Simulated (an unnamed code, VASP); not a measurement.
# Cross-check of NiTe between VASP and the unnamed code, part 2 of 2

Wanted: the spread between two codes on one cell, functional and k mesh.  The cell comes out of the VASP series on this material, whose earlier steps may have relaxed, scaled or displaced it; both programs get it as it stands.

VASP 6.6.1 and the unnamed code.

So far: The starting structure; VASP: relaxation of cell and atoms, PBEsol.

### 3. The unnamed code: relaxation of cell and atoms, PBEsol

Level of this step: the unnamed code beside VASP: Kohn-Sham DFT, plane waves, PBEsol (unnamed code).

The unnamed code runs on its default PAW (the set named soft_2) files.

The same cell, functional, mesh and smearing now go to the unnamed code, which takes its cutoff from its data sets.

Input file input.yaml:

```yaml
crystal:
  lattice:
    - [3.9730247354, 0.0, 0.0]
    - [-1.9865123677, 3.4407403507, 0.0]
    - [0.0, 0.0, 5.1844398012]
  atoms:
    - { symbol: Te, position: [0.6666666667, 0.3333333333, 0.75] }
    - { symbol: Te, position: [0.3333333333, 0.6666666667, 0.25] }
    - { symbol: Ni, position: [0.0, 0.0, 0.5], spin: 1.0 }
    - { symbol: Ni, position: [0.0, 0.0, 0.0], spin: 1.0 }
hamiltonian:
  xc: pbesol
  pseudopotentials: { kind: paw }
magnetization:
  spin_polarized: true
kpoints:
  mp_grid: { grid: [14, 14, 10] }
scf:
  occupations: { method: gaussian, width: 0.05 }
relax:
  f_tol: 0.01
  max_steps: 60
  cell: { stress_tol: 0.05 }
output:
  forces: true
  stress: true
```

The run is started by

```console
dft run input.yaml --threads 4 --pin off --max-ram 9216MiB --backend cpu --events-out ev --progress --plain --runs-dir out
```

Numbers of over 12 decimals in the logs are rounded to 6 here.

The program printed:

```text
Engine: dft, aarch64-unknown-linux-gnu
Pseudopotentials: kind: paw
Pseudopotential: Te, paw, valence charge 16, recommended cutoff 420 eV (normal), Te.paw
Pseudopotential: Ni, paw, valence charge 18, recommended cutoff 420 eV (normal), Ni.paw
Functional definition: PBEsol
  exchange = pbesol_x
  correlation = pbesol_c
Crystal: 4 atoms, lattice volume = 70.872 Å³
Basis set: ecut = 420 eV, 1409 PW (Γ), exchange–correlation on 54×54×72 points (8 copies of the dense FFT grid, shifted against one another)
Bands: 42, of which v1, the nominal top of the filled ones, is band 34 counted from 1 (33 counted from 0)
Symmetry: 24 space group operations
Space group: P63/mmc (ITA 194), of the structure as read, at distance tolerance 4.1e-5 Å
Magnetic group: BNS 194.263 (UNI 1493), of the structure as read, at distance tolerance 4.1e-5 Å
k-points: 144 of 1960
Non-local potential: Te, projectors of the file, l = 0: 2, l = 1: 2, l = 2: 2, l = 3: 2
Non-local potential: Ni, projectors of the file, l = 0: 3, l = 1: 2, l = 2: 3, l = 3: 1
PAW form: soft (Blöchl's): semilocal exchange-correlation on the pseudo side does not see the compensation charge
PAW frozen core: Te, regenerated for the run's functional, and the local potential with it (the file was generated under x = pbe(κ = 0.804, μ = 0.219515), c = pbe(β = 0.066725))
PAW frozen core: Ni, regenerated for the run's functional, and the local potential with it (the file was generated under x = pbe(κ = 0.804, μ = 0.219515), c = pbe(β = 0.066725))
PAW one-centre angular grid: Te, 590 points (default); XC on 64 Gauss nodes
PAW one-centre angular grid: Ni, 590 points (default); XC on 64 Gauss nodes
Initial density: superposition of atomic densities (chi_scale 0.1, normalization cell)
Starting moments: Σ|m| = 2 μB on 2 of 4 sites
Initial wavefunctions: pseudopotential atomic-orbital guess
Functional: x = pbesol(κ = 0.804, μ = 0.123457), c = pbesol(β = 0.046)
iter 1 solved again at ethr=2.83e-3 eV; its pass at ethr=3.10e-3 eV (dr2=1.93e0 eV) is discarded
SCF iter   1: F=—  HF=-25409.239929 eV  |F-HF|=—  |Δ(HF+E_count)|=         —  Δρ=4.34e-2 (↑1.39e-2 ↓4.34e-2)  dr2=1.93e0  dr2_m=3.38e-1  M=1.269 μB ∫|m|=1.349 μB  β_m=0.30  ethr=2.83e-3  ⟨swp⟩=1.2  Hψ=59321  notcnv=0
Mixer restart at iter 1: flushing history
preconditioner: auto → Kerker (q_TF=auto, 2.710 Å⁻¹)  [metal: Δε(μ)=0.004 eV  Ē_g=8.418 eV  σ=0.050 eV  W_gap=0.04  n_scr=22 (ndim 8)  ℏωp=25.0 eV  f_vac=0.000  D(μ)=3.70/eV (n_scr^D=34)]
spin=Collinear: Kerker preconditioning applied to the charge; magnetization (m = ρ↑ − ρ↓) channel mixes plain (no charge-response kernel on spin).
SCF iter   2: F=—  HF=-25411.092716 eV  |F-HF|=—  |Δ(HF+E_count)|=    1.85e0  Δρ=4.15e-2 (↑1.43e-2 ↓4.15e-2)  dr2=1.69e0  dr2_m=3.79e-1  M=1.083 μB ∫|m|=1.158 μB  β_m=0.43  ethr=2.83e-3  ⟨swp⟩=2.1  Hψ=14427  notcnv=0  defer=1
SCF iter   3: F=—  HF=-25413.664042 eV  |F-HF|=—  |Δ(HF+E_count)|=    2.57e0  Δρ=2.71e-2 (↑1.72e-2 ↓2.71e-2)  dr2=6.22e-1  dr2_m=2.74e-1  M=0.563 μB ∫|m|=0.640 μB  β_m=0.82  ethr=2.48e-3  ⟨swp⟩=2.7  Hψ=18830  notcnv=0  defer=771
SCF iter   4: F=—  HF=-25413.840985 eV  |F-HF|=—  |Δ(HF+E_count)|=   1.77e-1  Δρ=7.72e-3 (↑7.72e-3 ↓2.00e-3)  dr2=3.14e-2  dr2_m=1.08e-2  M=0.095 μB ∫|m|=0.119 μB  β_m=0.91  ethr=9.14e-4  ⟨swp⟩=3.0  Hψ=20781  notcnv=0  defer=795
SCF iter   5: F=—  HF=-25413.867648 eV  |F-HF|=—  |Δ(HF+E_count)|=         —  Δρ=6.24e-3 (↑6.24e-3 ↓1.30e-3)  dr2=1.75e-2  dr2_m=8.05e-3  M=0.023 μB ∫|m|=0.031 μB  β_m=0.91  ethr=4.62e-5  ⟨swp⟩=2.6  Hψ=18586  notcnv=0  defer=800
Mixer restart at iter 5: flushing history
SCF iter   6: F=—  HF=-25413.884706 eV  |F-HF|=—  |Δ(HF+E_count)|=   1.71e-2  Δρ=8.66e-3 (↑6.59e-3 ↓8.66e-3)  dr2=9.62e-2  dr2_m=7.27e-4  M=0.008 μB ∫|m|=0.011 μB  β_m=0.45  ethr=2.57e-5  ⟨swp⟩=2.0  Hψ=23397  notcnv=0  defer=800  recentre
SCF iter   7: F=—  HF=-25413.866464 eV  |F-HF|=—  |Δ(HF+E_count)|=   1.82e-2  Δρ=3.93e-3 (↑3.93e-3 ↓6.33e-4)  dr2=7.85e-3  dr2_m=2.64e-3  M=0.014 μB ∫|m|=0.019 μB  β_m=0.49  ethr=2.57e-5  ⟨swp⟩=2.1  Hψ=25613  notcnv=0  defer=782
SCF iter   8: F=—  HF=-25413.864873 eV  |F-HF|=—  |Δ(HF+E_count)|=   1.59e-3  Δρ=8.90e-4 (↑2.84e-4 ↓8.90e-4)  dr2=3.70e-4  dr2_m=1.97e-4  M=0.004 μB ∫|m|=0.006 μB  β_m=0.70  ethr=1.15e-5  ⟨swp⟩=2.0  Hψ=16058  notcnv=0  defer=782
SCF iter   9: F=—  HF=-25413.864844 eV  |F-HF|=—  |Δ(HF+E_count)|=   2.89e-5  Δρ=1.60e-4 (↑1.60e-4 ↓1.50e-4)  dr2=4.15e-5  dr2_m=2.61e-8  M=0.000 μB ∫|m|=0.000 μB  β_m=0.85  ethr=5.44e-7  ⟨swp⟩=2.0  Hψ=15054  notcnv=0  defer=782
SCF iter  10: F=—  HF=-25413.864859 eV  |F-HF|=—  |Δ(HF+E_count)|=   1.56e-5  Δρ=1.27e-4 (↑1.27e-4 ↓1.04e-4)  dr2=2.50e-5  dr2_m=1.06e-7  M=0.000 μB ∫|m|=0.000 μB  β_m=0.92  ethr=6.11e-8  ⟨swp⟩=1.7  Hψ=14508  notcnv=0  defer=782
SCF iter  11: F=—  HF=-25413.864858 eV  |F-HF|=—  |Δ(HF+E_count)|=   1.23e-6  Δρ=2.62e-5 (↑2.62e-5 ↓2.16e-5)  dr2=1.45e-6  dr2_m=4.58e-9  M=-0.000 μB ∫|m|=0.000 μB  β_m=0.96  ethr=3.67e-8  ⟨swp⟩=2.0  Hψ=15352  notcnv=0  defer=782
SCF iter  12: F=—  HF=-25413.864858 eV  |F-HF|=—  |Δ(HF+E_count)|=   1.10e-7  Δρ=7.53e-6 (↑7.53e-6 ↓3.63e-6)  dr2=6.63e-8  dr2_m=3.13e-9  M=-0.000 μB ∫|m|=0.000 μB  β_m=0.92  ethr=2.13e-9  ⟨swp⟩=2.0  Hψ=15806  notcnv=0  defer=782
SCF iter  13: F=—  HF=-25413.864858 eV  |F-HF|=—  |Δ(HF+E_count)|=  1.31e-10  Δρ=8.65e-7 (↑8.65e-7 ↓3.96e-7)  dr2=5.59e-10  dr2_m=8.68e-11  M=-0.000 μB ∫|m|=0.000 μB  β_m=0.96  ethr=9.75e-11  ⟨swp⟩=2.2  Hψ=17540  notcnv=0  defer=782
SCF iter  14: F=-25413.864858 eV  HF=-25413.864858 eV  |F-HF|=9.46e-11  |Δ(HF+E_count)|=  6.55e-11  Δρ=2.50e-7 (↑2.16e-7 ↓2.50e-7)  dr2=1.34e-10  dr2_m=6.06e-13  M=-0.000 μB ∫|m|=0.000 μB  ethr=1.00e-12  ⟨swp⟩=1.1  Hψ=34880  notcnv=0
WARN: the starting moments were not kept: the SCF closed with an absolute magnetisation of 9.1e-7 μB, where they sum to 2 μB in size (2 sites). That is at most 0.1 of that sum. Measured as dr2_m measures the in/out step, that magnetisation stands 1.4e-13 eV from none, at or under the dr2_threshold of 1.0e-7 eV: it is no larger than a step whose dr2_m would equal this threshold. The system may hold no moment; this SCF [...]
SCF 1 converged in 14 iterations: F = -25413.864858 eV  dr2 = 1.34e-10
  greatest PAW one-centre occupation: 1.001 electrons in one spin orbital (limit 2), on the Ni atom at site 3 (counted from 0), in its partial waves of l = 1
relax step   1: F+E_penalty+E_count = -25413.86485820 eV  Δ(F+E_penalty+E_count) = +0.000e0 eV  max|allowed force component| = 9.252e-18 eV/Å  Δτ_max = 0.0000 Å  P = -0.159 GPa  Ω = 70.872 Å³  (14 SCF iters, dr2 threshold 1.00e-7 eV, accepted)
[...]
relax step   2: F+E_penalty+E_count = -25413.86493872 eV  Δ(F+E_penalty+E_count) = -8.052e-5 eV  max|allowed force component| = 1.214e-17 eV/Å  Δτ_max = 0.0000 Å  P = +0.050 GPa  Ω = 70.747 Å³  energy of the carried Pulay correction = +3.749e-5 eV  (8 SCF iters, dr2 threshold 7.73e-8 eV, accepted)
[...]
relax step   3: F+E_penalty+E_count = -25413.86493624 eV  Δ(F+E_penalty+E_count) = +2.488e-6 eV  max|allowed force component| = 6.650e-18 eV/Å  Δτ_max = 0.0000 Å  P = +0.000 GPa  Ω = 70.776 Å³  energy of the carried Pulay correction = +2.883e-5 eV  (8 SCF iters, dr2 threshold 9.72e-9 eV, accepted)
[...]
relax step   4: F+E_penalty+E_count = -25413.86490973 eV  Δ(F+E_penalty+E_count) = +2.650e-5 eV  max|allowed force component| = 9.252e-18 eV/Å  Δτ_max = 0.0000 Å  P = +0.000 GPa  Ω = 70.776 Å³  stress off target by 5.45e-3 GPa  SCF on the basis re-selected at this cell (its energy is not comparable with the rows above)  (7 SCF iters)
basis re-selected at this cell: Δ(F+E_penalty+E_count) = +2.650e-5 eV, ΔP = +0.000 GPa vs the last step (what re-selecting the basis moved, of the pressure what is left beyond the Pulay correction that the steps carried, after the strain that the cell walked since its last selection, with what the two solves' SCF thresholds leave and, on support functions, any second-order correction that the steps lacked; it is no m [...]
SCF converged after 7 iterations
Magnetization: -0.0000 μB (34.0000 up, 34.0000 down)
Absolute magnetization: 0.0000 μB (∫|ρ↑−ρ↓|, with the PAW one-centre terms)
Spin contamination: 0.0000 ħ² per cell (⟨S²⟩ above its minimum at these occupations)
Per-site moments (μB) at R_I (Å): [(-5.3817052650748267e-11, 1.086341), (-5.3816821635329836e-11, 1.086341), (-7.378903712949609e-10, 1.068613), (-7.378902097225724e-10, 1.068613)]
Free energy (F): -25413.864910 eV
Harris-Foulkes:  -25413.864910 eV  (|F-HF|=3.64e-12)
Internal energy: -25413.861386 eV  (E = F + TS)
E sigma→0 (E₀):  -25413.863148 eV
Entropy (-TS):   -0.003524 eV (-0.881 meV/atom)
Fermi energy:    15.379244 eV
--- Per-component energies (eV) ---
  E_band       = -1009.396674
  E_kinetic    = 936.943394
  E_local      = -10197.509248  (includes V_loc(G=0)·N_el)
  E_nonlocal   = 671.084472
  E_hartree    = 4920.390130
  E_xc         = -417.668611
  E_vxc        = -429.720222  (∫ρ·V_xc dr)
  E_paw        = -12372.368294  (= ΣΔE_a)
  E_vpaw       = -1830.975632  (= ΣTr[D̂ρ^β])
  E_aug_tail   = 0.000605  (compensation charges beyond the density's cutoff)
  E_ewald      = -8955.878041
  E_core_change = 1.144208  (= ΣΔE_core)
  E_smearing   = -0.003524  (= −TS)
  E_closure    = 0.000000  (closes the sum)
  Σ components = -25413.864910   (vs F -25413.864910, Δ=0.00e0)
--- Forces (eV/Å), atoms counted from 1 ---
  atom   1  Te    -0.00000000     0.00000000     0.00000000
  atom   2  Te     0.00000000    -0.00000000     0.00000000
  atom   3  Ni    -0.00000000     0.00000000     0.00000000
  atom   4  Ni     0.00000000     0.00000000    -0.00000000
  max |Σ_I F_I| component: 5.78e-19 eV/Å
--- Stress (GPa, compression-positive) ---
        0.002997       0.000000       0.000000
        0.000000       0.002997       0.000000
        0.000000       0.000000      -0.005450
  P = ⅓ Tr σ = 0.0002 GPa (0.002 kbar)
--- Relaxed structure (3 steps of the walk, 3 accepted, 1 SCFs on fresh bases) ---
  F+E_penalty+E_count = -25413.86490973 eV   max|allowed force component| = 9.252e-18 eV/Å   (the final SCF, on the basis selected at the relaxed cell)
  cell:  # Å, volume = 70.7759 Å³
    - [3.971587, 0.0, 0.0]
    - [-1.985794, 3.439495, 0.0]
    - [0.0, 0.0, 5.181154]
  atoms:
    - { symbol: Te, position: [0.666667, 0.333333, 0.750000] }
    - { symbol: Te, position: [0.333333, 0.666667, 0.250000] }
    - { symbol: Ni, position: [0, 0, 0.500000] }
    - { symbol: Ni, position: [0, 0, 0] }
```

The job ended after 53 s (4 threads of Arm Neoverse V1, shared host; peak memory 0.85 GiB; 3.4 min of CPU time).

### 4. Differences

Known differences besides the PAW data sets themselves: both relaxations stop at a tolerance, which leaves soft axes loose, and VASP keeps its plane-wave basis; the data sets hold 68 valence electrons in the unnamed code (default PAW (the set named soft_2) files) and 32 in VASP; the cutoff is 420 eV in the unnamed code and 520 eV in VASP; the unnamed code makes its cores anew for this functional, VASP keeps those of its PBE data sets; the unnamed code adds a Pulay correction to the stress that steers its cell, VASP none. Total energies have different zeros and are not compared.

Compared:

| quantity | unnamed code | VASP | difference |
| --- | --- | --- | --- |
| volume (Å³) | 70.78 | 70.84 | -0.09 % |
| edge a after relaxation, in the typed setting (Å) | 3.972 | 3.972 | -0.02 % |
| edge c after relaxation, in the typed setting (Å) | 5.181 | 5.184 | -0.05 % |

The walks stopped with 0.00 GPa left in the unnamed code and 0.03 GPa in VASP; each walk ends within a tolerance, so the volume difference is uncertain by about these residues over the bulk modulus, most in soft cells.

### 5. Outcome

* difference in volume (relaxation of cell and atoms, PBEsol): -0.085 %

The difference in volume is -0.085 % (relaxation of cell and atoms, PBEsol), within the 1.2 % picked in this series as the mark of a large difference, as far as the stopping tolerances let one tell. Differences of this kind measure data sets and numerical settings, not the functional's error against experiment.

[Lines on the potential files, build, host, timing and source positions are cut from VASP's logs without a mark.]

[Logs are printed without paths, hosts, clocks, repeated set-up lines and the standing remarks that a program may print on its own settings, such as how far it seeks lower states.]

[Hosts, paths, dates, database ids (printed as entryN), source tags and the programs' standing remarks are cut or masked in the printed files.]
